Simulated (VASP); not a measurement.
# GaN (P1) in VASP: single point with r2SCAN

Aim: the single point of GaN with r2SCAN.

All numbers are computed with VASP 6.6.1; they aren't measurements. Logs are shortened: lines on timing, memory, paths and dates and some standing lists are left out, and cuts for length are marked.

### 1 The cell of the first run

The typed cell holds 8 atoms: a = 4.498 Å, b = 4.498 Å, c = 4.498 Å, α = 90.00°, β = 90.00°, γ = 90.00°.

### 2 Single point, r2SCAN (atoms moved at random)

File POSCAR:

```
GaN
1.0
    4.4978735351      0.0000000000      0.0000000000
    0.0000000000     -4.4978735351      0.0000000000
    0.0000000000      0.0000000000     -4.4978735351
Ga N
4 4
Direct
   -0.0096964676     -0.0361939760     -0.0001747530
    0.5556270224      0.5418920776     -0.0487233909
    0.4227851595     -0.1226181678      0.4369817566
   -0.0161365400      0.5455759442      0.4554445201
    0.7251094787      0.7760459827      0.7869641512
    0.3120777812      0.2460194092      0.7905307515
    0.2888231870      0.7808718275      0.1964426888
    0.7214103789      0.2684069026      0.3825342758
```

File INCAR.step1:

```
ALGO = Normal
EDIFF = 1E-4
ENCUT = 520
GGA = PE
ISMEAR = 0
LASPH = True
LCHARG = False
LREAL = False
LWAVE = True
NBANDS = 46
NELM = 60
PREC = Accurate
SIGMA = 0.05
```

File INCAR.step2:

```
ALGO = Normal
EDIFF = 1E-6
ENCUT = 520
ISIF = 2
ISMEAR = 0
ISTART = 1
LASPH = True
LCHARG = True
LELF = True
LMIXTAU = True
LREAL = False
LVHAR = True
LWAVE = False
METAGGA = R2SCAN
NBANDS = 46
NELM = 60
PREC = Accurate
SIGMA = 0.05
```

File KPOINTS:

```
k-points
0
Gamma
  6 6 6
```

Potentials or basis: VASP PAW PBE potentials, release 64 (Ga_d, N).

On the command line:

```sh
$ cat potpaw_PBE.64/Ga_d/POTCAR potpaw_PBE.64/N/POTCAR > POTCAR
$ cp INCAR.step1 INCAR
$ mpirun -np 1 vasp_std > vasp.out
$ cp INCAR.step2 INCAR
$ mpirun -np 1 vasp_std > vasp.out
```

OUTCAR:

```text
EDIFF = 1E-6
   ENCUT = 520
   ISIF = 2
   ISMEAR = 0
   ISTART = 1
   LASPH = True
   LREAL = False
   METAGGA = R2SCAN
   NELM = 60
   PREC = Accurate

 ion  position               nearest neighbor table
   1  0.990  0.964  1.000-   5 1.75   7 1.81   6 2.14   2 2.73   4 2.78   3 2.79
   2  0.556  0.542  0.951-   5 1.50   6 1.87   7 1.95   3 2.72   1 2.73   3 2.83
   3  0.423  0.877  0.437-   7 1.31   5 2.13   8 2.23   4 2.48   2 2.72   1 2.79   2 2.83
   4  0.984  0.546  0.455-   8 1.75   7 2.09   5 2.16   3 2.48   1 2.78
   5  0.725  0.776  0.787-   2 1.50   1 1.75   3 2.13   4 2.16
   6  0.312  0.246  0.791-   2 1.87   1 2.14
   7  0.289  0.781  0.196-   3 1.31   1 1.81   2 1.95   4 2.09
   8  0.721  0.268  0.383-   4 1.75   3 2.23

  LATTYP: Found a simple cubic cell.
 ALAT       =     4.4978735351

  Lattice vectors:

 A1 = (   4.4978735351,   0.0000000000,   0.0000000000)
 A2 = (   0.0000000000,  -4.4978735351,   0.0000000000)
 A3 = (   0.0000000000,   0.0000000000,  -4.4978735351)

Analysis of symmetry for initial positions (statically):
=====================================================================
 Subroutine PRICEL returns:
 Original cell was already a primitive cell.

 Routine SETGRP: Setting up the symmetry group for a
 simple cubic supercell.

 Subroutine GETGRP returns: Found  1 space group operations
 (whereof  1 operations were pure point group operations)
 out of a pool of 48 trial point group operations.

The static configuration has the point symmetry C_1 .

Analysis of symmetry for dynamics (positions and initial velocities):
=====================================================================
 Subroutine PRICEL returns:
 Original cell was already a primitive cell.

 Routine SETGRP: Setting up the symmetry group for a
 simple cubic supercell.

 Subroutine GETGRP returns: Found  1 space group operations
 (whereof  1 operations were pure point group operations)
 out of a pool of 48 trial point group operations.

The dynamic configuration has the point symmetry C_1 .

 Subroutine INISYM returns: Found  1 space group operations
 (whereof  1 operations are pure point group operations),
 and found     1 'primitive' translations

----------------------------------------------------------------------------------------

[... 108 lines left out ...]
   IBRION =     -1    ionic relax: 0-MD 1-quasi-New 2-CG
   NFREE  =      0    steps in history (QN), initial steepest desc. (CG)
   ISIF   =      2    stress and relaxation
   ISYM   =      2    0-nonsym 1-usesym 2-fastsym
   POTIM  = 0.5000    time-step for ionic-motion
   TEBEG  =    0.0;   TEEND  =   0.0 temperature during run
   PSTRESS=    0.0 pullay stress
   NELECT =      72.0000    total number of electrons
   NUPDOWN=      -1.0000    fix difference up-down
   EMIN   =  10.00;   EMAX   =-10.00  energy-range for DOS
   EFERMI =   0.00;   METHOD = LEGACY
   ISMEAR =     0;   SIGMA  =   0.05  broadening in eV -4-tet -1-fermi 0-gaus
   EFERMI_NEDOS =   21; number of points for ismear=-14 and -15
   IALGO  =     38    algorithm
   IMIX   =      4    mixing-type and parameters
     AMIX     =   0.40;   BMIX     =  1.00
     AMIX_MAG =   1.60;   BMIX_MAG =  1.00
  volume/ion in A,a.u.               =      11.37        76.76
  Fermi-wavevector in a.u.,A,eV,Ry     =   1.514183  2.861391 31.194768  2.292751
  Thomas-Fermi vector in A             =   2.623875
   LORBIT       =      0    0 simple, 1 ext, 2 COOP (PROOUT), +10 PAW based schemes
   METAGGA = R2SCAN    functional components
   LHFCALC =     F    Hartree Fock is set to
   AEXX    =    0.0000 exact exchange contribution
   IVDW    =     0    specifies the selected vdW correction
   LEPSILON=     F    determine dielectric tensor
   LRPA    =     F    only Hartree local field effects (RPA)
 non-spin polarized calculation
 Gauss-broadening in eV      SIGMA  =   0.05
  energy-cutoff  :      520.00
  volume of cell :       91.00
 maximum number of plane-waves:      2470
 NGX is ok and might be reduce to    36
   NGX = 17   NGY = 17   NGZ = 17

 number of electron      72.0000000 magnetization

 Free energy of the ion-electron system (eV)
  ---------------------------------------------------
  ext. energy  EPLUGINS =         0.00000000
  ---------------------------------------------------
  free energy    TOTEN  =       -69.14586352 eV

  energy without entropy =      -69.14582632  energy(sigma->0) =      -69.14584492

 E-fermi :   6.4456     XC(G=0): -12.6721

 val. band max:        6.3645016124   @ k =   0.3333  -0.3333   0.3333
 cond. band min:       6.5164113380   @ k =   0.0000   0.0000   0.0000
 fundamental gap:      0.1519097256
 Fermi energy:         6.4455580899

 k-point     1 :       0.0000    0.0000    0.0000
  band No.  band energies     occupation
      1     -15.6735      2.00000
      2     -13.2026      2.00000
      3     -11.2285      2.00000
      4     -11.0622      2.00000
      5     -10.5275      2.00000
      6     -10.2818      2.00000
[... 1165 lines left out ...]
     45      14.1615      0.00000
     46      15.3670      0.00000

 [... further k-points ...]

------------------------ aborting loop because EDIFF is reached ----------------------------------------

  FORCE on cell =-STRESS in cart. coord.  units (eV):
  Direction    XX          YY          ZZ          XY          YZ          ZX
  --------------------------------------------------------------------------------------
  -------------------------------------------------------------------------------------
  Total       27.9649794     18.9954622     47.1548294    -19.7102263      7.0285337    -17.7144396
  in kB      492.3833578    334.4557962    830.2617658   -347.0407496    123.7523897   -311.9006499
  external PRESSURE =     552.3669733 kB  Pullay stress =       0.0000000 kB

 VOLUME and BASIS-vectors are now :
 -----------------------------------------------------------------------------
  energy-cutoff  :      520.00
  volume of cell :       91.00
      direct lattice vectors                 reciprocal lattice vectors
     4.497873535  0.000000000  0.000000000     0.222327282  0.000000000  0.000000000
     0.000000000 -4.497873535  0.000000000     0.000000000 -0.222327282  0.000000000
     0.000000000  0.000000000 -4.497873535     0.000000000  0.000000000 -0.222327282

 POSITION                                       TOTAL-FORCE (eV/Angst)
 -----------------------------------------------------------------------------------
      4.45426     -4.33508     -4.49709         1.486882     -6.760415      0.493810
      2.49914     -2.43736     -4.27872        -8.975178     15.264325     -8.526052
      1.90163     -3.94635     -1.96549        22.678943    -19.639748    -38.471259
      4.42529     -2.45393     -2.04853         1.589594      2.019654     -2.765760
      3.26145     -3.49056     -3.53967         7.927409     -9.366185     11.315007
      1.40369     -1.10656     -3.55571        -3.519096      0.882391      1.378484
      1.29909     -3.51226     -0.88357       -20.536355     15.745468     32.447969
      3.24481     -1.20726     -1.72059        -0.652199      1.854510      4.127801
 -----------------------------------------------------------------------------------
    total drift:                               -0.004701      0.003735      0.000635

  FREE ENERGIE OF THE ION-ELECTRON SYSTEM (eV)
  ---------------------------------------------------
  free  energy   TOTEN  =       -69.1458635163 eV

  energy  without entropy=      -69.1458263177  energy(sigma->0) =      -69.14584492
```

OSZICAR.step1:

```text
N       E                     dE             d eps       ncg     rms          rms(c)
DAV:   1     0.838012018088E+03    0.83801E+03   -0.32748E+04 11470   0.295E+03
DAV:   2     0.127149913083E+03   -0.71086E+03   -0.67417E+03 10552   0.734E+02
DAV:   3    -0.286850500835E+02   -0.15583E+03   -0.14985E+03 12058   0.230E+02
DAV:   4    -0.417084913350E+02   -0.13023E+02   -0.12859E+02 12354   0.696E+01
DAV:   5    -0.422364938401E+02   -0.52800E+00   -0.52718E+00 13146   0.145E+01    0.187E+01
DAV:   6    -0.304437966967E+02    0.11793E+02   -0.38831E+01 18508   0.924E+01    0.615E+00
DAV:   7    -0.309941877028E+02   -0.55039E+00   -0.12048E+01 11876   0.237E+01    0.484E+00
DAV:   8    -0.308753755866E+02    0.11881E+00   -0.11227E+00 12828   0.102E+01    0.344E+00
DAV:   9    -0.308397640185E+02    0.35612E-01   -0.54175E-01 15160   0.859E+00    0.108E+00
DAV:  10    -0.308144170894E+02    0.25347E-01   -0.14012E-01 13524   0.596E+00    0.454E-01
DAV:  11    -0.308158276436E+02   -0.14106E-02   -0.36393E-02 12540   0.198E+00    0.244E-01
DAV:  12    -0.308161594746E+02   -0.33183E-03   -0.44850E-03 13492   0.900E-01    0.120E-01
DAV:  13    -0.308163457108E+02   -0.18624E-03   -0.96500E-04 11924   0.655E-01    0.263E-02
DAV:  14    -0.308163680057E+02   -0.22295E-04   -0.41599E-04 10214   0.314E-01
   1 F= -.30816368E+02 E0= -.30816213E+02  d E =-.309287E-03
```

Run time: 37 min. Hardware: 1 thread of Intel Xeon 8259CL, shared host; peak memory 0.45 GiB.

What came out:

```
Free energy            : -69.1459 eV
Pressure               : 55.2 GPa
Largest force          : 48.786 eV/Å
Band gap on the k mesh : 0.15 eV (least direct gap 0.73 eV)
```

Forces in eV/Å, atoms in the order of the input:
```
Ga    1.487  -6.760   0.494
Ga   -8.975  15.264  -8.526
Ga   22.679 -19.640 -38.471
Ga    1.590   2.020  -2.766
N     7.927  -9.366  11.315
N    -3.519   0.882   1.378
N   -20.536  15.745  32.448
N    -0.652   1.855   4.128
```

Caveat: the cell differs from its parent crystal (atoms moved at random); atoms lie so close that the PAW spheres overlap strongly, which falsifies energies and pressures; the stress differs along the axes, from 33 to 83 GPa; semilocal functionals underestimate gaps, and a narrow one can read as zero; the PAW data sets were made with another functional, which shifts forces and pressure a little. A k mesh can miss the band edges.
